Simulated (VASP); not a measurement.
# Ti6Cl in VASP: a series of runs

The runs below take Ti6Cl through single point, with PBE.

All numbers are computed with VASP 6.6.1; they aren't measurements. Logs are shortened: lines on timing, memory, paths and dates and some standing lists are left out, and cuts for length are marked.

### Step 1. The cell of the first run

The cell holds a slab with vacuum, 7 atoms: a = 4.604 Å, b = 4.604 Å, c = 19.997 Å, α = 90.00°, β = 90.00°, γ = 120.00°.

### Step 2. Single point, PBE

The input, INCAR:

```
SYSTEM = Ti6Cl
PREC     = Accurate       ! precision mode
ENCUT    = 400            ! plane-wave cutoff, eV
EDIFF    = 1E-6           ! SCF threshold, eV
ISMEAR   = 0              ! smearing method
SIGMA    = 0.1            ! smearing width, eV
LREAL    = .FALSE.        ! projectors in reciprocal space
LASPH    = .TRUE.         ! aspherical terms in the spheres
NELM     = 120            ! most SCF steps
ALGO     = Normal         ! electronic algorithm
ISIF     = 2              ! what is computed and relaxed
LWAVE    = .FALSE.        ! write WAVECAR
LCHARG   = .FALSE.        ! write CHGCAR
LDIPOL   = .TRUE.       
IDIPOL   = 3            
DIPOL    = 0.5 0.5 0.336
GGA      = PE             ! functional
NBANDS   = 48             ! bands
GGA_COMPAT= .FALSE.      
NELMDL   = -8
```

The input, KPOINTS:

```
Automatic mesh
0
G
  6 6 1
  0 0 0
```

The input, POSCAR:

```
Ti6Cl
1.0
    4.6037402203      0.0000000000      0.0000000000
   -2.3018701102      3.9869559832      0.0000000000
    0.0000000000      0.0000000000     19.9968207128
Ti Cl
6 1
Direct
    0.6666666667      0.3333333334      0.2000317979
    0.3333333333      0.6666666666      0.2470259952
    0.0000000000      0.0000000000      0.2940201925
    0.6666666667      0.3333333334      0.3353091043
    0.3333333333      0.6666666666      0.3717706994
    0.0000000000      0.0000000000      0.4249085810
    0.0000000000      0.5000000000      0.4786610660
```

Potentials or basis: VASP PAW PBE potentials, release 64 (Ti_sv, Cl).

The run is started by

```
$ cat potpaw_PBE.64/Ti_sv/POTCAR potpaw_PBE.64/Cl/POTCAR > POTCAR
$ mpirun -np 1 vasp_std > vasp.out
```

OUTCAR:

```text
SYSTEM = Ti6Cl
   PREC = Accurate
   ENCUT = 400
   EDIFF = 1E-6
   ISMEAR = 0
   LREAL = .FALSE.
   LASPH = .TRUE.
   NELM = 120
   ISIF = 2
   GGA = PE
   NELMDL = -8

 ion  position               nearest neighbor table
   1  0.667  0.333  0.200-   4 2.71   2 2.82   2 2.82   2 2.82
   2  0.333  0.667  0.247-   5 2.49   1 2.82   3 2.82   1 2.82   3 2.82   3 2.82   1 2.82
   3  0.000  0.000  0.294-   6 2.62   4 2.78   4 2.78   4 2.78   2 2.82   2 2.82   2 2.82
   4  0.667  0.333  0.335-   1 2.71   5 2.76   5 2.76   5 2.76   3 2.78   3 2.78   3 2.78
   5  0.333  0.667  0.372-   2 2.49   7 2.52   4 2.76   4 2.76   4 2.76   6 2.86   6 2.86   6 2.86

   6  0.000  0.000  0.425-   7 2.54   7 2.54   3 2.62   5 2.86   5 2.86   5 2.86
   7  0.000  0.500  0.479-   5 2.52   6 2.54   6 2.54

  LATTYP: Found a hexagonal cell.
 ALAT       =     4.6037402203
 C/A-ratio  =     4.3436031913

  Lattice vectors:

 A1 = (   4.6037402203,   0.0000000000,   0.0000000000)
 A2 = (  -2.3018701102,   3.9869559832,   0.0000000000)
 A3 = (   0.0000000000,   0.0000000000,  19.9968207128)

Analysis of symmetry for initial positions (statically):
=====================================================================
 Subroutine PRICEL returns:
 Original cell was already a primitive cell.

 Routine SETGRP: Setting up the symmetry group for a
 hexagonal supercell.

 Subroutine GETGRP returns: Found  2 space group operations
 (whereof  2 operations were pure point group operations)
 out of a pool of 24 trial point group operations.

The static configuration has the point symmetry C_1h.

Analysis of symmetry for dynamics (positions and initial velocities):
=====================================================================
 Subroutine PRICEL returns:
 Original cell was already a primitive cell.

 Routine SETGRP: Setting up the symmetry group for a
 hexagonal supercell.

 Subroutine GETGRP returns: Found  2 space group operations
 (whereof  2 operations were pure point group operations)
 out of a pool of 24 trial point group operations.

The dynamic configuration has the point symmetry C_1h.

 Subroutine INISYM returns: Found  2 space group operations
 (whereof  2 operations are pure point group operations),
 and found     1 'primitive' translations

----------------------------------------------------------------------------------------

                                     Primitive cell

  volume of cell :     367.0398

[... 97 lines left out ...]
   NELECT =      79.0000    total number of electrons
   NUPDOWN=      -1.0000    fix difference up-down
   EMIN   =  10.00;   EMAX   =-10.00  energy-range for DOS
   EFERMI =   0.00;   METHOD = LEGACY
   ISMEAR =     0;   SIGMA  =   0.10  broadening in eV -4-tet -1-fermi 0-gaus
   EFERMI_NEDOS =   21; number of points for ismear=-14 and -15
   IALGO  =     38    algorithm
   IMIX   =      4    mixing-type and parameters
     AMIX     =   0.40;   BMIX     =  1.00
     AMIX_MAG =   1.60;   BMIX_MAG =  1.00
  volume/ion in A,a.u.               =      52.43       353.84
  Fermi-wavevector in a.u.,A,eV,Ry     =   0.981099  1.854008 13.096357  0.962555
  Thomas-Fermi vector in A             =   2.112080
   LORBIT       =      0    0 simple, 1 ext, 2 COOP (PROOUT), +10 PAW based schemes
   GGA     = PE    functional components
   LHFCALC =     F    Hartree Fock is set to
   AEXX    =    0.0000 exact exchange contribution
   IVDW    =     0    specifies the selected vdW correction
   LEPSILON=     F    determine dielectric tensor
   LRPA    =     F    only Hartree local field effects (RPA)
 non-spin polarized calculation
 Gauss-broadening in eV      SIGMA  =   0.10
  energy-cutoff  :      400.00
  volume of cell :      367.04
 maximum number of plane-waves:      6715
   NGX = 15   NGY = 15   NGZ = 65

 dipolmoment           0.000000      0.000000      0.120032 electrons x Angstroem

 number of electron      78.9999958 magnetization

 dipolmoment           0.000000      0.000000     -0.006399 electrons x Angstroem

 Free energy of the ion-electron system (eV)
  ---------------------------------------------------
  ext. energy  EPLUGINS =         0.00000000
  ---------------------------------------------------
  free energy    TOTEN  =       -46.68204637 eV

  energy without entropy =      -46.60207691  energy(sigma->0) =      -46.64206164

 E-fermi :   0.4837     XC(G=0):  -4.6754

 val. band max:        0.4673570305   @ k =   0.3333   0.1667   0.0000
 cond. band min:       0.4927012241   @ k =  -0.1667   0.5000   0.0000
 fundamental gap:      0.0253441936
 Fermi energy:         0.4837180241

 k-point     1 :       0.0000    0.0000    0.0000
  band No.  band energies     occupation
      1     -56.5989      2.00000
      2     -56.4747      2.00000
      3     -56.0098      2.00000
      4     -55.8839      2.00000
      5     -55.8136      2.00000
      6     -55.7206      2.00000
[... 652 lines left out ...]
     47       1.6950      0.00000
     48       1.7734      0.00000

------------------------ aborting loop because EDIFF is reached ----------------------------------------

 vacuum level on the upper side and lower side of the slab       (xc-potential included)        -0.042         0.021

  FORCE on cell =-STRESS in cart. coord.  units (eV):
  Direction    XX          YY          ZZ          XY          YZ          ZX
  --------------------------------------------------------------------------------------
  -------------------------------------------------------------------------------------
  Total       -2.5195949     -2.7716140     -0.5204881      0.2182550     -0.0142887     -0.0247495
  in kB      -10.9983643    -12.0984611     -2.2719993      0.9527118     -0.0623721     -0.1080349
  external PRESSURE =      -8.4562749 kB  Pullay stress =       0.0000000 kB

 VOLUME and BASIS-vectors are now :
 -----------------------------------------------------------------------------
  energy-cutoff  :      400.00
  volume of cell :      367.04
      direct lattice vectors                 reciprocal lattice vectors
     4.603740220  0.000000000  0.000000000     0.217214689  0.125408959  0.000000000
    -2.301870110  3.986955983  0.000000000     0.000000000  0.250817918  0.000000000
     0.000000000  0.000000000 19.996820713     0.000000000  0.000000000  0.050007949

 POSITION                                       TOTAL-FORCE (eV/Angst)
 -----------------------------------------------------------------------------------
      2.30187      1.32899      4.00000         0.104290      0.060212     -0.014814
     -0.00000      2.65797      4.93973        -0.007325     -0.004229      0.407856
      0.00000      0.00000      5.87947        -0.029616     -0.017099     -0.419981
      2.30187      1.32899      6.70512        -0.212018     -0.122408     -0.306548
     -0.00000      2.65797      7.43423         0.246096      0.142084      0.129040
      0.00000      0.00000      8.49682        -0.308273     -0.177982      0.201525
     -1.15094      1.99348      9.57170         0.206846      0.119423      0.002923
 -----------------------------------------------------------------------------------
    total drift:                                0.000003      0.000002      0.000272

  FREE ENERGIE OF THE ION-ELECTRON SYSTEM (eV)
  ---------------------------------------------------
  free  energy   TOTEN  =       -46.6820463708 eV

  energy  without entropy=      -46.6020769116  energy(sigma->0) =      -46.64206164

 vacuum level on the upper side and lower side of the slab         3.791         3.834
```

OSZICAR:

```text
N       E                     dE             d eps       ncg     rms          rms(c)
DAV:   1     0.850651458592E+03    0.85065E+03   -0.38104E+04  1584   0.133E+03
DAV:   2     0.759171725974E+02   -0.77473E+03   -0.75254E+03  1336   0.459E+02
DAV:   3    -0.367095601764E+02   -0.11263E+03   -0.11010E+03  1976   0.152E+02
[... 27 lines left out ...]
DAV:  31    -0.466820210915E+02   -0.26229E-04   -0.10538E-06   984   0.676E-03    0.170E-03
DAV:  32    -0.466820397562E+02   -0.18665E-04   -0.12309E-06  1040   0.413E-03    0.146E-03
DAV:  33    -0.466820446441E+02   -0.48880E-05   -0.39367E-07   888   0.260E-03    0.802E-04
DAV:  34    -0.466820460568E+02   -0.14127E-05   -0.18161E-07   824   0.168E-03    0.448E-04
DAV:  35    -0.466820463708E+02   -0.31393E-06   -0.11883E-07   792   0.125E-03
   1 F= -.46682046E+02 E0= -.46642062E+02  d E =-.799695E-01
```

stdout:

```text
POSCAR found type information on POSCAR TiCl
 POSCAR found :  2 types and       7 ions
 scaLAPACK will be used
 LDA part: xc-table for (Slater+PW92), standard interpolation
 POSCAR, INCAR and KPOINTS ok, starting setup
 FFT: planning ... GRIDC
 FFT: planning ... GRID_SOFT
 FFT: planning ... GRID
 WAVECAR not read
 entering main loop
```

Wall time 10 min (1 thread of Intel Xeon 8259CL, shared host); peak memory 0.41 GiB.

Results:

| Quantity | Value |
| --- | --- |
| Free energy | -46.6820 eV |
| Largest force | 0.421 eV/Å |
| Band gap on the k mesh | zero (an odd number of electrons rules out a gap without spin polarisation) |

Forces on the atoms (eV/Å):
```
Ti   0.104  0.060 -0.015
Ti  -0.007 -0.004  0.408
Ti  -0.030 -0.017 -0.420
Ti  -0.212 -0.122 -0.307
Ti   0.246  0.142  0.129
Ti  -0.308 -0.178  0.202
Cl   0.207  0.119  0.003
```

Levels at points of the mesh, in eV from the Fermi level:
```
           k point  band 38  band 39  band 40  band 41  band 42  band 43
(0.00, 0.00, 0.00)    -0.47    -0.44    -0.14    -0.05    -0.04     0.51
(0.50, 0.00, 0.00)    -0.27    -0.08    -0.04     0.28     0.32     0.66
(0.00, 0.50, 0.00)    -0.23    -0.18    -0.03     0.02     0.32     0.33
```

### Step 3. Single point, PBE

The input, INCAR:

```
PREC = Accurate ; ENCUT = 400
EDIFF = 1E-6 ; ISMEAR = 0
SIGMA = 0.1 ; LREAL = F
LASPH = T ; NELM = 120
ALGO = Normal ; ISIF = 2
LWAVE = F ; LCHARG = T
LDIPOL = T ; IDIPOL = 3
DIPOL = 0.5 0.5 0.341 ; GGA = PE
LELF = T ; LVHAR = T
LVACPOTAV = T ; NBANDS = 48
GGA_COMPAT = F ; NELMDL = -8
```

The input, KPOINTS:

```
Automatic mesh
0
Gamma
  6 6 1
```

The input, POSCAR:

```
Ti6Cl
1.0
    4.6037402203      0.0000000000      0.0000000000
   -2.3018701102      3.9869559832      0.0000000000
    0.0000000000      0.0000000000     19.9968207128
Ti Cl
6 1
Direct
    0.6666666667      0.3333333333      0.2000317979
    0.3333333334      0.6666666667      0.2470259952
    0.0000000000      0.0000000000      0.2940201925
    0.6666666667      0.3333333333      0.3353091043
    0.3333333334      0.6666666667      0.3717706994
    0.0000000000      0.0000000000      0.4249085810
    0.1666666667      0.3333333333      0.5162925584
```

Potentials or basis: VASP PAW PBE potentials, release 64 (Ti_sv, Cl).

The run is started by

```
$ cat potpaw_PBE.64/Ti_sv/POTCAR potpaw_PBE.64/Cl/POTCAR > POTCAR
$ mpirun -np 1 vasp_std > vasp.out
```

Run time: 11 min. Hardware: 1 thread of Intel Xeon 8259CL, shared host; peak memory 0.41 GiB.

It converged, with:

* Free energy: -46.2568 eV
* Largest force: 0.784 eV/Å
* Band gap on the k mesh: zero (an odd number of electrons rules out a gap without spin polarisation)

Forces in eV/Å, atoms in the order of the input:
```
Ti   0.000  0.021  0.025
Ti   0.000 -0.064  0.401
Ti   0.000 -0.033 -0.783
Ti   0.000 -0.031 -0.488
Ti   0.000 -0.230  0.731
Ti   0.000 -0.079  0.108
Cl   0.000  0.416  0.007
```

Levels at points of the mesh, in eV from the Fermi level:
| k point | band 37 | band 38 | band 39 | band 40 | band 41 | band 42 | band 43 | band 44 |
| --- | --- | --- | --- | --- | --- | --- | --- | --- |
| (0.00, 0.00, 0.00) | -0.48 | -0.48 | -0.19 | -0.13 | -0.08 | 0.06 | 0.08 | 0.58 |
| (0.50, 0.00, 0.00) | -0.40 | -0.27 | -0.21 | -0.07 | 0.01 | 0.31 | 0.43 | 0.74 |
| (0.00, 0.50, 0.00) | -0.39 | -0.31 | -0.21 | -0.06 | 0.01 | 0.35 | 0.35 | 0.72 |

### Step 4. Single point, PBE

The input, INCAR:

```
ALGO     = Normal         # electronic algorithm
DIPOL    = 0.5 0.5 0.341
EDIFF    = 1E-6           # SCF threshold, eV
ENCUT    = 400            # plane-wave cutoff, eV
GGA      = PE             # functional
GGA_COMPAT= F            
IDIPOL   = 3            
ISIF     = 2              # what is computed and relaxed
ISMEAR   = 0              # smearing method
LASPH    = T              # aspherical terms in the spheres
LCHARG   = F              # write CHGCAR
LDIPOL   = T            
LREAL    = F              # projectors in reciprocal space
LWAVE    = F              # write WAVECAR
NBANDS   = 48             # bands
NELM     = 120            # most SCF steps
NELMDL   = -8           
PREC     = Accurate       # precision mode
SIGMA    = 0.1            # smearing width, eV
```

The input, KPOINTS:

```
k-points
0
Gamma
  6 6 1
```

The input, POSCAR:

```
Ti6Cl
1.0
    4.6037402203      0.0000000000      0.0000000000
   -2.3018701102      3.9869559832      0.0000000000
    0.0000000000      0.0000000000     19.9968207128
Ti Cl
6 1
Direct
    0.6666666667      0.3333333334      0.2000317979
    0.3333333333      0.6666666666      0.2470259952
    0.0000000000      0.0000000000      0.2940201925
    0.6666666667      0.3333333334      0.3353091043
    0.3333333333      0.6666666666      0.3717706994
    0.0000000000      0.0000000000      0.4249085810
    0.3333333333      0.1666666666      0.5171629974
```

The run is started by

```
$ cat potpaw_PBE.64/Ti_sv/POTCAR potpaw_PBE.64/Cl/POTCAR > POTCAR
$ mpirun -np 1 vasp_std > vasp.out
```

Run time: 9.1 min. Hardware: 1 thread of Intel Xeon 8259CL, shared host; peak memory 0.41 GiB.

The run converged. Its results:

| Property | Result |
| --- | --- |
| Free energy | -46.0250 eV |
| Largest force | 0.777 eV/Å |
| Band gap on the k mesh | zero (an odd number of electrons rules out a gap without spin polarisation) |

Forces in eV/Å, atoms in the order of the input:
```
Ti  -0.004 -0.003  0.067
Ti  -0.014 -0.008  0.445
Ti   0.064  0.037 -0.774
Ti   0.079  0.046 -0.407
Ti  -0.309 -0.178  0.186
Ti   0.344  0.199  0.476
Cl  -0.160 -0.093  0.007
```

Levels at points of the mesh, in eV from the Fermi level:
```tsv
k point	band 38	band 39	band 40	band 41	band 42	band 43
(0.00, 0.00, 0.00)	-0.47	-0.16	-0.12	-0.10	0.04	0.09
(0.50, 0.00, 0.00)	-0.30	-0.22	-0.10	0.02	0.38	0.39
(0.00, 0.50, 0.00)	-0.24	-0.12	-0.06	0.02	0.31	0.40
```

### Step 5. Summary

```csv
cell,gap on the mesh (eV),largest force (eV/Å)
"as given, atomic positions A",none,0.42
"as given, atomic positions B",none,0.78
"as given, atomic positions C",none,0.78
```

Alike in all rows: task single point; level PBE; potentials or basis VASP PAW PBE potentials, release 64 (Ti_sv, Cl); no spin polarisation; k mesh 6 × 6 × 1; cutoff (eV) 400; smearing gaussian 0.1 eV.

Total energies depend on the potentials used, so only differences within one code and one set of settings carry meaning.

The gap in the log of VASP goes by the Fermi energy; the results here count the filled bands.